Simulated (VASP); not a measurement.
# BiPd (P6_3/mmc) in VASP: a series of runs

Runs on BiPd. Level: PBEsol. Tasks: electric field gradients.

Program: VASP 6.6.1. These are calculated values, not measurements. Logs are shortened: lines on timing, memory, paths and dates and some standing lists are left out, and cuts for length are marked.

## 1. The cell of the first run

The structure is hexagonal, space group P6_3/mmc (No. 194). Conventional cell: a = 4.244 Å, b = 4.244 Å, c = 5.709 Å, α = 90.00°, β = 90.00°, γ = 120.00°. Bi (site symmetry -6m2) has 6 Pd at 2.84 Å and 6 Bi at 3.76 Å within 3.8 Å. Within 3.7 Å of Pd (site symmetry -3m) lie 6 Bi at 2.84 Å and 2 Pd at 2.85 Å.

## 2. Electric field gradients, PBEsol (22.26 Å³/atom)

INCAR

```
PREC = Accurate ; ENCUT = 520
EDIFF = 1E-8 ; ISMEAR = -1
SIGMA = 0.03 ; LREAL = F
LASPH = T ; NELM = 100
ALGO = Normal ; ISIF = 2
LWAVE = F ; LCHARG = F
GGA = PS ; LEFG = T
NBANDS = 33
```

KPOINTS

```
regular mesh
0
Gamma
  9 9 6
```

POSCAR

```
BiPd
1.0
    4.2440543637      0.0000000000      0.0000000000
   -2.1220271819      3.6754588941      0.0000000000
    0.0000000000      0.0000000000      5.7089037934
Bi Pd
2 2
Direct
    0.3333333333      0.6666666667      0.2500000000
    0.6666666667      0.3333333333      0.7500000000
    0.0000000000      0.0000000000      0.0000000000
    0.0000000000      0.0000000000      0.5000000000
```

Potentials or basis: VASP PAW PBE potentials, release 64 (Bi_d, Pd).

Started as:

```bash
> cat potpaw_PBE.64/Bi_d/POTCAR potpaw_PBE.64/Pd/POTCAR > POTCAR
> mpirun -np 1 vasp_std > vasp.out
```

OUTCAR:

```text
PREC = Accurate
   ENCUT = 520
   EDIFF = 1E-8
   ISMEAR = -1
   LREAL = F
   LASPH = T
   NELM = 100
   ISIF = 2
   GGA = PS

 ion  position               nearest neighbor table
   1  0.333  0.667  0.250-   3 2.84   4 2.84   3 2.84   4 2.84   3 2.84   4 2.84   2 3.76   2 3.76
                             2 3.76   2 3.76   2 3.76   2 3.76
   2  0.667  0.333  0.750-   3 2.84   4 2.84   3 2.84   4 2.84   3 2.84   4 2.84   1 3.76   1 3.76
                             1 3.76   1 3.76   1 3.76   1 3.76
   3  0.000  0.000  0.000-   1 2.84   2 2.84   2 2.84   1 2.84   2 2.84   1 2.84   4 2.85   4 2.85

   4  0.000  0.000  0.500-   1 2.84   2 2.84   2 2.84   1 2.84   2 2.84   1 2.84   3 2.85   3 2.85

  LATTYP: Found a hexagonal cell.
 ALAT       =     4.2440543637
 C/A-ratio  =     1.3451533143

  Lattice vectors:

 A1 = (   4.2440543637,   0.0000000000,   0.0000000000)
 A2 = (  -2.1220271819,   3.6754588941,   0.0000000000)
 A3 = (   0.0000000000,   0.0000000000,   5.7089037934)

Analysis of symmetry for initial positions (statically):
=====================================================================
 Subroutine PRICEL returns:
 Original cell was already a primitive cell.

 Routine SETGRP: Setting up the symmetry group for a
 hexagonal supercell.

 Subroutine GETGRP returns: Found 24 space group operations
 (whereof 12 operations were pure point group operations)
 out of a pool of 24 trial point group operations.

The static configuration has the point symmetry D_3d.
 The point group associated with its full space group is D_6h.

Analysis of symmetry for dynamics (positions and initial velocities):
=====================================================================
 Subroutine PRICEL returns:
 Original cell was already a primitive cell.

 Routine SETGRP: Setting up the symmetry group for a
 hexagonal supercell.

 Subroutine GETGRP returns: Found 24 space group operations
 (whereof 12 operations were pure point group operations)
 out of a pool of 24 trial point group operations.

The dynamic configuration has the point symmetry D_3d.
 The point group associated with its full space group is D_6h.

 Subroutine INISYM returns: Found 24 space group operations
 (whereof 12 operations are pure point group operations),
 and found     1 'primitive' translations

----------------------------------------------------------------------------------------

                                     Primitive cell

  volume of cell :      89.0523

  direct lattice vectors                    reciprocal lattice vectors
     4.244054364  0.000000000  0.000000000     0.235623749  0.136037435  0.000000000
    -2.122027182  3.675458894  0.000000000     0.000000000  0.272074870  0.000000000
     0.000000000  0.000000000  5.708903793     0.000000000  0.000000000  0.175164977

  length of vectors
     4.244054364  4.244054364  5.708903793     0.272074870  0.272074870  0.175164977

  position of ions in fractional coordinates (direct lattice)
     0.333333333  0.666666667  0.250000000
     0.666666667  0.333333333  0.750000000
     0.000000000  0.000000000  0.000000000
     0.000000000  0.000000000  0.500000000

  ion indices of the primitive-cell ions
   primitive index   ion index
                 1           1
                 2           2
                 3           3
                 4           4

----------------------------------------------------------------------------------------

 KPOINTS: regular mesh

Automatic generation of k-mesh.
 Grid dimensions read from file:
 generate k-points for:    9    9    6

 Generating k-lattice:

  Cartesian coordinates                     Fractional coordinates (reciprocal lattice)
     0.026180417  0.015115271  0.000000000     0.111111111  0.000000000  0.000000000
     0.000000000  0.030230541  0.000000000     0.000000000  0.111111111  0.000000000
     0.000000000  0.000000000  0.029194163     0.000000000  0.000000000  0.166666667

  Length of vectors
[... 38 lines left out ...]
   number of dos      NEDOS =    301   number of ions     NIONS =      4
   total plane-waves  NPLWV =  43008
   dimension x,y,z NGX =    32 NGY =   32 NGZ =   42
   dimension x,y,z NGXF=    64 NGYF=   64 NGZF=   84
   ions per type =               2   2
   NGX,Y,Z   is equivalent  to a cutoff of  12.53, 12.53, 12.23 a.u.
   NGXF,Y,Z  is equivalent  to a cutoff of  25.07, 25.07, 24.46 a.u.
 SYSTEM =  unknown system
   PREC   = accura    normal or accurate (medium, high low for compatibility)
   ISTART =      0    job   : 0-new  1-cont  2-samecut
   ICHARG =      2    charge: 1-file 2-atom 10-const
   ISPIN  =      1    spin polarized calculation?
   LNONCOLLINEAR =      F non collinear calculations
   LSORBIT =      F    spin-orbit coupling
   LASPH  =      T    aspherical Exc in radial PAW
   ENCUT  =  520.0 eV  38.22 Ry    6.18 a.u.   7.89  7.89 10.61*2*pi/ulx,y,z
   NELM   =    100;   NELMIN=  2; NELMDL= -5     # of ELM steps
   EDIFF  = 0.1E-07   stopping-criterion for ELM
   LREAL  =      F    real-space projection
   EDIFFG = 0.1E-06   stopping-criterion for IOM
   NSW    =      0    number of steps for IOM
   IBRION =     -1    ionic relax: 0-MD 1-quasi-New 2-CG
   NFREE  =      0    steps in history (QN), initial steepest desc. (CG)
   ISIF   =      2    stress and relaxation
   ISYM   =      2    0-nonsym 1-usesym 2-fastsym
   POTIM  = 0.5000    time-step for ionic-motion
   TEBEG  =    0.0;   TEEND  =   0.0 temperature during run
   PSTRESS=    0.0 pullay stress
   NELECT =      50.0000    total number of electrons
   NUPDOWN=      -1.0000    fix difference up-down
   EMIN   =  10.00;   EMAX   =-10.00  energy-range for DOS
   EFERMI =   0.00;   METHOD = LEGACY
   ISMEAR =    -1;   SIGMA  =   0.03  broadening in eV -4-tet -1-fermi 0-gaus
   EFERMI_NEDOS =   21; number of points for ismear=-14 and -15
   IALGO  =     38    algorithm
   IMIX   =      4    mixing-type and parameters
     AMIX     =   0.40;   BMIX     =  1.00
     AMIX_MAG =   1.60;   BMIX_MAG =  1.00
  volume/ion in A,a.u.               =      22.26       150.24
  Fermi-wavevector in a.u.,A,eV,Ry     =   1.350568  2.552203 24.817484  1.824034
  Thomas-Fermi vector in A             =   2.478062
   LORBIT       =      0    0 simple, 1 ext, 2 COOP (PROOUT), +10 PAW based schemes
   GGA     = PS    functional components
   LHFCALC =     F    Hartree Fock is set to
   AEXX    =    0.0000 exact exchange contribution
   IVDW    =     0    specifies the selected vdW correction
   LEPSILON=     F    determine dielectric tensor
   LRPA    =     F    only Hartree local field effects (RPA)
 non-spin polarized calculation
  energy-cutoff  :      520.00
  volume of cell :       89.05
 maximum number of plane-waves:      2424
 NGX is ok and might be reduce to    32
   NGX = 15   NGY = 15   NGZ = 21

 number of electron      50.0000005 magnetization

 Free energy of the ion-electron system (eV)
  ---------------------------------------------------
  ext. energy  EPLUGINS =         0.00000000
  ---------------------------------------------------
  free energy    TOTEN  =       -21.80879827 eV

  energy without entropy =      -21.79963923  energy(sigma->0) =      -21.80421875

 E-fermi :   8.7252     XC(G=0): -11.4652

 val. band max:        8.7113276984   @ k =   0.4444   0.1111   0.1667
 cond. band min:       8.7432369645   @ k =   0.1111   0.0000   0.1667
 fundamental gap:      0.0319092660
 Fermi energy:         8.7252050658

 k-point     1 :       0.0000    0.0000    0.0000
  band No.  band energies     occupation
      1     -14.0522      2.00000
      2     -14.0522      2.00000
      3     -14.0107      2.00000
      4     -14.0092      2.00000
      5     -14.0092      2.00000
      6     -14.0017      2.00000
[... 853 lines left out ...]
     32      17.1599      0.00000
     33      17.9138      0.00000

 [... further k-points ...]
[... 5 lines left out ...]
  --------------------------------------------------------------------------------------
  -------------------------------------------------------------------------------------
  Total       -0.2892586     -0.2892586     -0.7667179      0.0000000      0.0000000      0.0000000
  in kB       -5.2041716     -5.2041716    -13.7943410      0.0000000      0.0000000      0.0000000
  external PRESSURE =      -8.0675614 kB  Pullay stress =       0.0000000 kB

 VOLUME and BASIS-vectors are now :
 -----------------------------------------------------------------------------
  energy-cutoff  :      520.00
  volume of cell :       89.05
      direct lattice vectors                 reciprocal lattice vectors
     4.244054364  0.000000000  0.000000000     0.235623749  0.136037435  0.000000000
    -2.122027182  3.675458894  0.000000000     0.000000000  0.272074870  0.000000000
     0.000000000  0.000000000  5.708903793     0.000000000  0.000000000  0.175164977

 POSITION                                       TOTAL-FORCE (eV/Angst)
 -----------------------------------------------------------------------------------
     -0.00000      2.45031      1.42723        -0.000000      0.000000      0.000000
      2.12203      1.22515      4.28168         0.000000      0.000000      0.000000
      0.00000      0.00000      0.00000         0.000000      0.000000      0.000000
      0.00000      0.00000      2.85445         0.000000      0.000000      0.000000
 -----------------------------------------------------------------------------------
    total drift:                                0.000000     -0.000000      0.000000

  FREE ENERGIE OF THE ION-ELECTRON SYSTEM (eV)
  ---------------------------------------------------
  free  energy   TOTEN  =       -21.8087982685 eV

  energy  without entropy=      -21.7996392276  energy(sigma->0) =      -21.80421875

 Electric field gradients (V/A^2)
---------------------------------------------------------------------
 ion       V_xx      V_yy      V_zz      V_xy      V_xz      V_yz
---------------------------------------------------------------------
   1     -33.672   -33.671    67.343     0.001    -0.000     0.000
   2     -33.672   -33.671    67.343     0.001     0.000    -0.000
   3      24.006    24.005   -48.011    -0.001    -0.000     0.000
   4      24.006    24.005   -48.011    -0.001     0.000    -0.000
---------------------------------------------------------------------

 Electric field gradients after diagonalization (V/A^2)
 (convention: |V_zz| > |V_xx| > |V_yy|)
----------------------------------------------------------------------
 ion       V_xx      V_yy      V_zz     asymmetry (V_yy - V_xx)/ V_zz
----------------------------------------------------------------------
   1     -33.673   -33.671    67.343       0.000
   2     -33.673   -33.671    67.343       0.000
   3      24.006    24.005   -48.011       0.000
   4      24.006    24.005   -48.011       0.000
----------------------------------------------------------------------

           NMR quadrupolar parameters

 Cq : quadrupolar parameter    Cq=e*Q*V_zz/h
 eta: asymmetry parameters     (V_yy - V_xx)/ V_zz
 Q  : nuclear electric quadrupole moment in mb (millibarn)
----------------------------------------------------------------------
 ion       Cq(MHz)       eta       Q (mb)
----------------------------------------------------------------------
   1       0.163       0.000       1.000
   2       0.163       0.000       1.000
   3      -0.116       0.000       1.000
   4      -0.116       0.000       1.000
----------------------------------------------------------------------
```

Wall time 3.8 min (1 thread of Intel Xeon 8259CL, shared host); peak memory 0.27 GiB.

What came out:

```yaml
Free_energy: -21.8088 eV
Pressure: -0.8 GPa
Band_gap_on_the_k_mesh: zero (bands 25 and 26 overlap by 3.93 eV)
Largest_electric_field_gradient_by_atom: Bi +67.3; Pd -48.0 V/Å²
```

Electric field gradients, principal values (V/Å²):
| atom | least | middle | greatest (by size) |
| --- | --- | --- | --- |
| 1 Bi | -33.671 | -33.673 | 67.343 |
| 2 Bi | -33.671 | -33.673 | 67.343 |
| 3 Pd | 24.005 | 24.006 | -48.011 |
| 4 Pd | 24.005 | 24.006 | -48.011 |

Caveat: without QUAD_EFG the Cq values of the log hold for a quadrupole moment of 1 mb, not for the nuclei; the PAW data sets were made with another functional, which shifts forces and pressure a little; spin-orbit coupling is left out, which moves the levels of the heavy elements.

## 3. Electric field gradients, PBEsol (22.92 Å³/atom)

This run uses another cell than the first one, of 22.92 Å³/atom.

INCAR

```
PREC = Accurate
ENCUT = 520
EDIFF = 1E-8
ISMEAR = -1
SIGMA = 0.03
LREAL = False
LASPH = True
NELM = 80
ALGO = Normal
ISIF = 2
LWAVE = False
LCHARG = False
GGA = PS
LEFG = True
NBANDS = 33
```

KPOINTS is that of step 2.

POSCAR

```
BiPd
1.0
    4.2856653933      0.0000000000      0.0000000000
   -2.1428326967      3.7114951028      0.0000000000
    0.0000000000      0.0000000000      5.7648770077
Bi Pd
2 2
Direct
    0.3333333333      0.6666666667      0.2500000000
    0.6666666667      0.3333333333      0.7500000000
    0.0000000000      0.0000000000      0.0000000000
    0.0000000000      0.0000000000      0.5000000000
```

Potentials or basis: VASP PAW PBE potentials, release 64 (Bi_d, Pd).

Started as:

```bash
> cat potpaw_PBE.64/Bi_d/POTCAR potpaw_PBE.64/Pd/POTCAR > POTCAR
> mpirun -np 1 vasp_std > vasp.out
```

OUTCAR:

```text
PREC = Accurate
   ENCUT = 520
   EDIFF = 1E-8
   ISMEAR = -1
   LREAL = False
   LASPH = True
   NELM = 80
   ISIF = 2
   GGA = PS

 ion  position               nearest neighbor table
   1  0.333  0.667  0.250-   3 2.86   4 2.86   3 2.86   4 2.86   3 2.86   4 2.86   2 3.80   2 3.80
                             2 3.80   2 3.80   2 3.80   2 3.80
   2  0.667  0.333  0.750-   3 2.86   4 2.86   3 2.86   4 2.86   3 2.86   4 2.86   1 3.80   1 3.80
                             1 3.80   1 3.80   1 3.80   1 3.80
   3  0.000  0.000  0.000-   1 2.86   2 2.86   2 2.86   1 2.86   2 2.86   1 2.86   4 2.88   4 2.88

   4  0.000  0.000  0.500-   1 2.86   2 2.86   2 2.86   1 2.86   2 2.86   1 2.86   3 2.88   3 2.88

  LATTYP: Found a hexagonal cell.
 ALAT       =     4.2856653933
 C/A-ratio  =     1.3451533143

  Lattice vectors:

 A1 = (   4.2856653933,   0.0000000000,   0.0000000000)
 A2 = (  -2.1428326967,   3.7114951028,   0.0000000000)
 A3 = (   0.0000000000,   0.0000000000,   5.7648770077)

Analysis of symmetry for initial positions (statically):
[... 1074 lines left out ...]
      2.14283      1.23717      4.32366         0.000000     -0.000000      0.000000
      0.00000      0.00000      0.00000         0.000000      0.000000      0.000000
      0.00000      0.00000      2.88244         0.000000      0.000000      0.000000
 -----------------------------------------------------------------------------------
    total drift:                               -0.000000      0.000000     -0.000000

  FREE ENERGIE OF THE ION-ELECTRON SYSTEM (eV)
  ---------------------------------------------------
  free  energy   TOTEN  =       -21.7738895240 eV

  energy  without entropy=      -21.7657028226  energy(sigma->0) =      -21.76979617

 Electric field gradients (V/A^2)
---------------------------------------------------------------------
 ion       V_xx      V_yy      V_zz      V_xy      V_xz      V_yz
---------------------------------------------------------------------
   1     -28.385   -28.384    56.769     0.001     0.000    -0.000
   2     -28.385   -28.384    56.769     0.001    -0.000     0.000
   3      22.857    22.856   -45.713    -0.001    -0.000     0.000
   4      22.857    22.856   -45.713    -0.001     0.000    -0.000
---------------------------------------------------------------------

 Electric field gradients after diagonalization (V/A^2)
 (convention: |V_zz| > |V_xx| > |V_yy|)
----------------------------------------------------------------------
 ion       V_xx      V_yy      V_zz     asymmetry (V_yy - V_xx)/ V_zz
----------------------------------------------------------------------
   1     -28.386   -28.383    56.769       0.000
   2     -28.386   -28.383    56.769       0.000
   3      22.858    22.855   -45.713       0.000
   4      22.858    22.855   -45.713       0.000
----------------------------------------------------------------------

           NMR quadrupolar parameters

 Cq : quadrupolar parameter    Cq=e*Q*V_zz/h
 eta: asymmetry parameters     (V_yy - V_xx)/ V_zz
 Q  : nuclear electric quadrupole moment in mb (millibarn)
----------------------------------------------------------------------
 ion       Cq(MHz)       eta       Q (mb)
----------------------------------------------------------------------
   1       0.137       0.000       1.000
   2       0.137       0.000       1.000
   3      -0.111       0.000       1.000
   4      -0.111       0.000       1.000
----------------------------------------------------------------------
```

OSZICAR:

```text
N       E                     dE             d eps       ncg     rms          rms(c)
DAV:   1     0.526534913726E+03    0.52653E+03   -0.24951E+04  3185   0.181E+03
DAV:   2     0.280260201859E+02   -0.49851E+03   -0.47924E+03  3200   0.493E+02
DAV:   3    -0.202540501122E+02   -0.48280E+02   -0.46752E+02  3707   0.159E+02
DAV:   4    -0.220250081134E+02   -0.17710E+01   -0.17644E+01  3677   0.315E+01
DAV:   5    -0.221113717509E+02   -0.86364E-01   -0.86354E-01  4754   0.660E+00    0.664E+00
DAV:   6    -0.218623002378E+02    0.24907E+00   -0.62366E-01  3662   0.640E+00    0.327E+00
DAV:   7    -0.217971609798E+02    0.65139E-01   -0.15632E-01  4012   0.364E+00    0.190E+00
DAV:   8    -0.217748724813E+02    0.22288E-01   -0.94728E-02  3383   0.217E+00    0.339E-01
DAV:   9    -0.217739396003E+02    0.93288E-03   -0.71924E-03  3900   0.867E-01    0.690E-02
DAV:  10    -0.217738837475E+02    0.55853E-04   -0.32759E-04  4183   0.201E-01    0.312E-02
DAV:  11    -0.217738897762E+02   -0.60287E-05   -0.36868E-05  3849   0.383E-02    0.498E-03
DAV:  12    -0.217738898119E+02   -0.35663E-07   -0.32881E-06  4273   0.138E-02    0.304E-03
DAV:  13    -0.217738896082E+02    0.20362E-06   -0.40050E-07  3577   0.472E-03    0.618E-04
DAV:  14    -0.217738895158E+02    0.92420E-07   -0.35460E-08  3408   0.186E-03    0.274E-04
DAV:  15    -0.217738895240E+02   -0.82155E-08   -0.35172E-09  1878   0.455E-04
   1 F= -.21773890E+02 E0= -.21769796E+02  d E =-.818670E-02
```

stdout:

```text
POSCAR found type information on POSCAR BiPd
 POSCAR found :  2 types and       4 ions
 scaLAPACK will be used
 -----------------------------------------------------------------------------
|                                                                             |
|                                                                             |
|     You enforced a specific xc type in the INCAR file but a different       |
|     I HOPE YOU KNOW WHAT YOU ARE DOING!                                     |
|                                                                             |
 -----------------------------------------------------------------------------

 LDA part: xc-table for (Slater+PW92), standard interpolation
 POSCAR, INCAR and KPOINTS ok, starting setup
 FFT: planning ... GRIDC
 FFT: planning ... GRID_SOFT
 FFT: planning ... GRID
 WAVECAR not read
 entering main loop
ion   1

ion   2

ion   3

ion   4
```

Wall time 3.3 min (1 thread of Intel Xeon 8259CL, shared host); peak memory 0.29 GiB.

What came out:

* Free energy: -21.7739 eV
* Pressure: -3.5 GPa
* Band gap on the k mesh: zero (bands 25 and 26 overlap by 3.79 eV)
* Largest electric field gradient by atom: Bi +56.8; Pd -45.7 V/Å²

Stress tensor (GPa, compression positive):
```
-3.27  0.00  0.00
 0.00 -3.27  0.00
 0.00  0.00 -4.06
```

Electric field gradients, principal values (V/Å²):
```tsv
atom	least	middle	greatest (by size)
1 Bi	-28.383	-28.386	56.769
2 Bi	-28.383	-28.386	56.769
3 Pd	22.855	22.858	-45.713
4 Pd	22.855	22.858	-45.713
```

Caveat: the cell stands under tension; without QUAD_EFG the Cq values of the log hold for a quadrupole moment of 1 mb, not for the nuclei; the PAW data sets were made with another functional, which shifts forces and pressure a little; spin-orbit coupling is left out, which moves the levels of the heavy elements.

(Part 1 of 3 ends here.)
